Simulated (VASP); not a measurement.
# PrSi2Pd2 (I4/mmm) in VASP: single point with LDA+U

Aim: the single point of PrSi2Pd2 with LDA+U.

All numbers are computed with VASP 6.6.1; they aren't measurements. Logs are shortened: lines on timing, memory, paths and dates and some standing lists are left out, and cuts for length are marked.

## Step 1: The cell of the first run

Symmetry: I4/mmm, No. 139, tetragonal system. Conventional cell: a = 4.144 Å, b = 4.144 Å, c = 9.898 Å, α = 90.00°, β = 90.00°, γ = 90.00°. Pr (site symmetry 4/mmm) has 10 Si at 3.16 to 3.77 Å and 8 Pd at 3.23 Å and 4 Pr at 4.14 Å within 4.2 Å. Si (site symmetry 4mm) has 1 Si at 2.36 Å and 4 Pd at 2.44 Å and 4 Pr at 3.16 Å within 3.2 Å. Within 3.3 Å of Pd (site symmetry -4m2) lie 4 Si at 2.44 Å and 4 Pd at 2.93 Å and 4 Pr at 3.23 Å.

## Step 2: Single point, LDA+U, collinear spin, ferromagnetic start

INCAR

```
SYSTEM = PrSi2Pd2
PREC = Accurate ; ENCUT = 520
EDIFF = 1E-6 ; ISMEAR = 0
SIGMA = 0.1 ; LREAL = .False.
LASPH = .True. ; NELM = 150
ALGO = Fast ; ISIF = 2
LWAVE = .False. ; LCHARG = .False.
ISPIN = 2 ; MAGMOM = 2 2 0 0 0 0 0 0 0 0
LORBIT = 11 ; LMAXMIX = 6
LDAU = .True. ; LDAUTYPE = 2
LDAUL = 3 -1 -1 ; LDAUU = 5 0 0
LDAUJ = 0 0 0 ; LDAUPRINT = 1
GGA = CA ; NBANDS = 56
KPAR = 4
```

KPOINTS

```
regular mesh
0
Gamma
  8 8 8
  0 0 0
```

POSCAR

```
PrSi2Pd2
1.0
    0.0000000000      4.1438031017      0.0000000000
    4.1438031017      0.0000000000      0.0000000000
    4.1438031017      4.1438031017     -9.8978714317
Pr Si Pd
2 4 4
Direct
    0.0000000000      0.0000000000      0.0000000000
    0.0000000000      0.0000000000      0.5000000000
    0.3808481704      0.3808481704      0.6191518296
    0.6191518296      0.6191518296      0.3808481704
    0.3808481704      0.3808481704      0.1191518296
    0.6191518296      0.6191518296      0.8808481704
    0.7500000000      0.2500000000      0.7500000000
    0.2500000000      0.7500000000      0.7500000000
    0.7500000000      0.2500000000      0.2500000000
    0.2500000000      0.7500000000      0.2500000000
```

Potentials or basis: VASP PAW PBE potentials, release 64 (Pr, Si, Pd).

Launch:

```bash
> cat potpaw_PBE.64/Pr/POTCAR potpaw_PBE.64/Si/POTCAR potpaw_PBE.64/Pd/POTCAR > POTCAR
> mpirun -np 4 vasp_std > vasp.out
```

OUTCAR:

```text
SYSTEM = PrSi2Pd2
   PREC = Accurate
   ENCUT = 520
   EDIFF = 1E-6
   ISMEAR = 0
   LREAL = .False.
   LASPH = .True.
   NELM = 150
   ISIF = 2
   ISPIN = 2
   LORBIT = 11
   GGA = CA

 ion  position               nearest neighbor table
   1  0.000  0.000  0.000-   6 3.16   6 3.16   6 3.16   5 3.16   6 3.16   5 3.16   5 3.16   5 3.16
                             8 3.23   9 3.23  10 3.23   7 3.23   9 3.23   8 3.23  10 3.23   7 3.23
   2  0.000  0.000  0.500-   4 3.16   4 3.16   4 3.16   3 3.16   4 3.16   3 3.16   3 3.16   3 3.16
                             8 3.23   9 3.23  10 3.23   9 3.23   7 3.23  10 3.23   8 3.23   7 3.23
   3  0.381  0.381  0.619-   4 2.36   7 2.44   8 2.44   8 2.44   7 2.44   2 3.16   2 3.16   2 3.16
                             2 3.16
   4  0.619  0.619  0.381-   3 2.36   9 2.44  10 2.44   9 2.44  10 2.44   2 3.16   2 3.16   2 3.16
                             2 3.16
   5  0.381  0.381  0.119-   6 2.36   9 2.44  10 2.44  10 2.44   9 2.44   1 3.16   1 3.16   1 3.16
                             1 3.16
   6  0.619  0.619  0.881-   5 2.36   7 2.44   8 2.44   7 2.44   8 2.44   1 3.16   1 3.16   1 3.16
                             1 3.16
   7  0.750  0.250  0.750-   3 2.44   3 2.44   6 2.44   6 2.44   8 2.93   8 2.93   8 2.93   8 2.93
                             1 3.23   1 3.23   2 3.23   2 3.23
   8  0.250  0.750  0.750-   3 2.44   3 2.44   6 2.44   6 2.44   7 2.93   7 2.93   7 2.93   7 2.93
                             2 3.23   1 3.23   2 3.23   1 3.23
   9  0.750  0.250  0.250-   5 2.44   4 2.44   5 2.44   4 2.44  10 2.93  10 2.93  10 2.93  10 2.93
                             1 3.23   2 3.23   2 3.23   1 3.23
  10  0.250  0.750  0.250-   5 2.44   4 2.44   5 2.44   4 2.44   9 2.93   9 2.93   9 2.93   9 2.93
                             1 3.23   1 3.23   2 3.23   2 3.23

  LATTYP: Found a simple tetragonal cell.
 ALAT       =     4.1438031017
 C/A-ratio  =     2.3885959803

  Lattice vectors:

 A1 = (   0.0000000000,   4.1438031017,   0.0000000000)
 A2 = (   4.1438031017,   0.0000000000,   0.0000000000)
 A3 = (   0.0000000000,   0.0000000000,  -9.8978714317)

Analysis of symmetry for initial positions (statically):
=====================================================================
 Subroutine PRICEL returns following result:

  LATTYP: Found a body centered tetragonal cell.
 ALAT       =     4.1438031017
 C/A-ratio  =     2.3885959803
[... 12 lines left out ...]
 Subroutine GETGRP returns: Found 16 space group operations
 (whereof 16 operations were pure point group operations)
 out of a pool of 16 trial point group operations.

The static configuration has the point symmetry D_4h.

Analysis of symmetry for dynamics (positions and initial velocities):
=====================================================================
 Subroutine PRICEL returns following result:

  LATTYP: Found a body centered tetragonal cell.
 ALAT       =     4.1438031017
 C/A-ratio  =     2.3885959803
[... 12 lines left out ...]
 Subroutine GETGRP returns: Found 16 space group operations
 (whereof 16 operations were pure point group operations)
[... 244 lines left out ...]
  o =  0.0035  v =  0.0000  0.0000  0.0000  0.0000  0.0000  0.0000  0.0000 -0.0000  1.0000 -0.0000 -0.0000  0.0000  0.0000  0.0000      0.0000  0.0000  0.0000  0.0000  0.0000  0.0000  0.0000  0.0000  0.0000  0.0000  0.0000  0.0000  0.0000  0.0000
  o =  0.0038  v =  0.0000  0.0000  0.0000  0.0000  0.0000  0.0000  0.0000  0.0041  0.0000  0.0050  0.0000 -0.7733 -0.0000  0.6340      0.0000  0.0000  0.0000  0.0000  0.0000  0.0000  0.0000  0.0000  0.0000  0.0000  0.0000  0.0000  0.0000  0.0000
  o =  0.0038  v =  0.0000  0.0000  0.0000  0.0000  0.0000  0.0000  0.0000 -0.6340  0.0000 -0.7733 -0.0000 -0.0050  0.0000  0.0041      0.0000  0.0000  0.0000  0.0000  0.0000  0.0000  0.0000  0.0000  0.0000  0.0000  0.0000  0.0000  0.0000  0.0000
  o =  0.0047  v =  0.0000  1.0000  0.0000  0.0000  0.0000  0.0000 -0.0000  0.0000  0.0000  0.0000  0.0000  0.0000  0.0000  0.0000      0.0000  0.0000  0.0000  0.0000  0.0000  0.0000  0.0000  0.0000  0.0000  0.0000  0.0000  0.0000  0.0000  0.0000
  o =  0.0053  v =  0.0000  0.0000  0.0000  0.0000  0.0000  0.0000  0.0000 -0.0000  0.0000 -0.0000 -0.0000  0.0000 -1.0000  0.0000      0.0000  0.0000  0.0000  0.0000  0.0000  0.0000  0.0000  0.0000  0.0000  0.0000  0.0000  0.0000  0.0000  0.0000
  o =  0.0053  v =  0.0034  0.0000  0.0053  0.0000 -0.8427 -0.0000  0.5383  0.0000  0.0000  0.0000  0.0000  0.0000  0.0000  0.0000      0.0000  0.0000  0.0000  0.0000  0.0000  0.0000  0.0000  0.0000  0.0000  0.0000  0.0000  0.0000  0.0000  0.0000
  o =  0.0053  v = -0.5383  0.0000 -0.8427  0.0000 -0.0053  0.0000  0.0034  0.0000  0.0000  0.0000  0.0000  0.0000  0.0000  0.0000      0.0000  0.0000  0.0000  0.0000  0.0000  0.0000  0.0000  0.0000  0.0000  0.0000  0.0000  0.0000  0.0000  0.0000
  o =  0.0067  v =  0.0000  0.0000  0.0000  0.0000  0.0000  0.0000  0.0000  0.0000 -0.0000 -0.0000 -0.0000 -0.6340 -0.0000 -0.7733      0.0000  0.0000  0.0000  0.0000  0.0000  0.0000  0.0000  0.0000  0.0000  0.0000  0.0000  0.0000  0.0000  0.0000
  o =  0.0067  v =  0.0000  0.0000  0.0000  0.0000  0.0000  0.0000  0.0000  0.7733  0.0000 -0.6340 -0.0000  0.0000 -0.0000  0.0000      0.0000  0.0000  0.0000  0.0000  0.0000  0.0000  0.0000  0.0000  0.0000  0.0000  0.0000  0.0000  0.0000  0.0000
  o =  0.0113  v =  0.8427 -0.0000 -0.5383 -0.0000 -0.0006 -0.0000 -0.0009  0.0000  0.0000  0.0000  0.0000  0.0000  0.0000  0.0000      0.0000  0.0000  0.0000  0.0000  0.0000  0.0000  0.0000  0.0000  0.0000  0.0000  0.0000  0.0000  0.0000  0.0000
  o =  0.0113  v =  0.0009  0.0000 -0.0006 -0.0000  0.5383 -0.0000  0.8427  0.0000  0.0000  0.0000  0.0000  0.0000  0.0000  0.0000      0.0000  0.0000  0.0000  0.0000  0.0000  0.0000  0.0000  0.0000  0.0000  0.0000  0.0000  0.0000  0.0000  0.0000
  o =  0.9631  v = -0.0000  0.0000 -0.0000  0.0000  0.0000 -1.0000  0.0000  0.0000  0.0000  0.0000  0.0000  0.0000  0.0000  0.0000      0.0000  0.0000  0.0000  0.0000  0.0000  0.0000  0.0000  0.0000  0.0000  0.0000  0.0000  0.0000  0.0000  0.0000
  o =  0.9657  v =  0.0000 -0.0000  0.0000  1.0000  0.0000  0.0000  0.0000  0.0000  0.0000  0.0000  0.0000  0.0000  0.0000  0.0000      0.0000  0.0000  0.0000  0.0000  0.0000  0.0000  0.0000  0.0000  0.0000  0.0000  0.0000  0.0000  0.0000  0.0000

 number of electron      81.9999986 magnetization       4.0855100

 Free energy of the ion-electron system (eV)
  ---------------------------------------------------
  ext. energy  EPLUGINS =         0.00000000
  ---------------------------------------------------
  free energy    TOTEN  =       -69.49452375 eV

  energy without entropy =      -69.46842625  energy(sigma->0) =      -69.48147500

 E-fermi :   9.2407     XC(G=0): -12.0378

 val. band max:        9.2394840750   @ k =   0.3750   0.3750   0.1250
 cond. band min:       9.2424154918   @ k =  -0.2500   0.3750   0.1250
 fundamental gap:      0.0029314168
 Fermi energy:         9.2407085168

 spin component 1

 k-point     1 :       0.0000    0.0000    0.0000
  band No.  band energies     occupation
      1     -26.5300      1.00000
      2     -26.5284      1.00000
      3      -8.6589      1.00000
      4      -8.6589      1.00000
      5      -8.6526      1.00000
      6      -8.6526      1.00000
[... 2681 lines left out ...]
     52      12.8661      0.00000
     53      12.8959      0.00000

 [... further k-points ...]

 [bands above 53 left out]

------------------------ aborting loop because EDIFF is reached ----------------------------------------

  FORCE on cell =-STRESS in cart. coord.  units (eV):
  Direction    XX          YY          ZZ          XY          YZ          ZX
  --------------------------------------------------------------------------------------
  -------------------------------------------------------------------------------------
  Total        1.0295938      1.0295938      0.5233138      0.0000000      0.0000000      0.0000000
  in kB        9.7059143      9.7059143      4.9332454      0.0000000      0.0000000      0.0000000
  external PRESSURE =       8.1150247 kB  Pullay stress =       0.0000000 kB

 VOLUME and BASIS-vectors are now :
 -----------------------------------------------------------------------------
  energy-cutoff  :      520.00
  volume of cell :      169.96
      direct lattice vectors                 reciprocal lattice vectors
     0.000000000  4.143803102  0.000000000     0.000000000  0.241324208  0.101031824
     4.143803102  0.000000000  0.000000000     0.241324208  0.000000000  0.101031824
     4.143803102  4.143803102 -9.897871432     0.000000000  0.000000000 -0.101031824

 POSITION                                       TOTAL-FORCE (eV/Angst)
 -----------------------------------------------------------------------------------
      0.00000      0.00000      0.00000         0.000000      0.000000     -0.000000
      2.07190      2.07190     -4.94894         0.000000      0.000000     -0.000000
      4.14380      4.14380     -6.12829         0.000000      0.000000      0.027711
      4.14380      4.14380     -3.76959        -0.000000     -0.000000     -0.027711
      2.07190      2.07190     -1.17935         0.000000      0.000000      0.027711
      6.21570      6.21570     -8.71852        -0.000000     -0.000000     -0.027711
      4.14380      6.21570     -7.42340         0.000000      0.000000     -0.000000
      6.21570      4.14380     -7.42340        -0.000000     -0.000000     -0.000000
      2.07190      4.14380     -2.47447         0.000000      0.000000     -0.000000
      4.14380      2.07190     -2.47447        -0.000000     -0.000000     -0.000000
 -----------------------------------------------------------------------------------
    total drift:                               -0.000000     -0.000000      0.000000

  FREE ENERGIE OF THE ION-ELECTRON SYSTEM (eV)
  ---------------------------------------------------
  free  energy   TOTEN  =       -69.4945237476 eV

  energy  without entropy=      -69.4684262528  energy(sigma->0) =      -69.48147500

 total charge

# of ion       s       p       d       f       tot
--------------------------------------------------
    1        1.945   5.328   0.606   1.996   9.875
    2        1.945   5.328   0.606   1.996   9.875
    3        0.747   0.897   0.000   0.000   1.643
    4        0.747   0.897   0.000   0.000   1.643
    5        0.747   0.897   0.000   0.000   1.643
    6        0.747   0.897   0.000   0.000   1.643
    7        0.522   0.645   8.590   0.000   9.757
    8        0.522   0.645   8.590   0.000   9.757
    9        0.522   0.645   8.590   0.000   9.757
   10        0.522   0.645   8.590   0.000   9.757
--------------------------------------------------
tot          8.966  16.821  35.571   3.992  65.350

 magnetization (x)

# of ion       s       p       d       f       tot
--------------------------------------------------
    1       -0.008  -0.025   0.025   1.932   1.925
    2       -0.008  -0.025   0.025   1.932   1.925
    3       -0.002  -0.002   0.000   0.000  -0.004
    4       -0.002  -0.002   0.000   0.000  -0.004
    5       -0.002  -0.002   0.000   0.000  -0.004
    6       -0.002  -0.002   0.000   0.000  -0.004
    7       -0.001   0.001   0.001   0.000   0.000
    8       -0.001   0.001   0.001   0.000   0.000
    9       -0.001   0.001   0.001   0.000   0.000
   10       -0.001   0.001   0.001   0.000   0.000
--------------------------------------------------
tot         -0.028  -0.056   0.055   3.864   3.835
```

Run time: 77 min. Hardware: 4 MPI ranks of Intel Xeon Platinum 8375C at 2.90GHz (Ice Lake), shared host; peak memory 1 GiB.

What came out:

```
Free energy                                           : -69.4945 eV
Pressure                                              : 0.8 GPa
Largest force                                         : 0.028 eV/Å
Net moment                                            : 4.09 μB per cell
Site moments                                          : Pr +1.93; Si -0.00; Pd +0.00 μB
Valence electrons inside the program's atomic spheres : Pr 9.88; Si 1.64; Pd 9.76
```

Forces in eV/Å, atoms in the order of the input:
```
Pr   0.000  0.000  0.000
Pr   0.000  0.000  0.000
Si   0.000  0.000  0.028
Si   0.000  0.000 -0.028
Si   0.000  0.000  0.028
Si   0.000  0.000 -0.028
Pd   0.000  0.000  0.000
Pd   0.000  0.000  0.000
Pd   0.000  0.000  0.000
Pd   0.000  0.000  0.000
```

Eigenvalues of the final occupation matrices:
```
    site  spin  trace                         eigenvalues
site 1 f     1   1.97  0.00 0.01 0.01 0.01 0.01 0.96 0.97
site 1 f     2   0.03  0.00 0.00 0.00 0.00 0.01 0.01 0.01
site 2 f     1   1.97  0.00 0.01 0.01 0.01 0.01 0.96 0.97
site 2 f     2   0.03  0.00 0.00 0.00 0.00 0.01 0.01 0.01
```

Caveat: the magnetic or orbital state may not be the lowest; the PAW data sets were made with another functional, which shifts forces and pressure a little; spin-orbit coupling is left out, which moves the levels of the heavy elements. The state reached can hang on the start; a lower one may exist.
